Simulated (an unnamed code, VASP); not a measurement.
One calculation of CuPd (Skaergaardite), two programs

```
Cu Pd
1.0
     2.96246    0.00000    0.00000
     0.00000    2.96246    0.00000
     0.00000    0.00000    2.96246
Cu Pd
1 1
Direct
  0.00000 0.00000 0.00000
  0.50000 0.50000 0.50000
```

Alike in both runs: functional PBEsol; k mesh 14 × 14 × 14; occupations fermi-dirac, width 0.15 eV; no spin polarisation.

The unnamed code relaxed the structure, and its values are those at the end. VASP's run is a single point on that final structure, the one shown.

```csv
,VASP,unnamed code
version,VASP 6.6.1,unnamed code
potentials or method,"VASP PAW PBE potentials, release 64 (Cu, Pd)","scalar-relativistic, plane waves, PAW"
plane-wave cutoff (eV),520,420
valence electrons in the cell,21,37
```

```tsv
	VASP	unnamed code	unnamed code less VASP
gap on the k mesh at the Fermi level (eV)	none	none	-
pressure (GPa)	0.2	0.0	-0.21
```

A gap of «none» marks a metal or a gap that the smearing closes. The two sets of potentials don't hold the same shells in valence.

Caveats: the PAW data sets were made with another functional, which shifts forces and pressure a little (VASP).

How long it took:

- unnamed code: 10 s of wall time on 1 thread of an Arm Neoverse V2, started by `dft run input.yaml --threads 1 --pin off --max-ram 2560MiB --backend cpu --events-out ev --progress --plain --runs-dir out`.

Each time is that of a single run on a host shared with other jobs, which can slow it. The unnamed code's time covers its whole relaxation, of 3 steps. The unnamed code was a development build. These times show the scale of the cost.
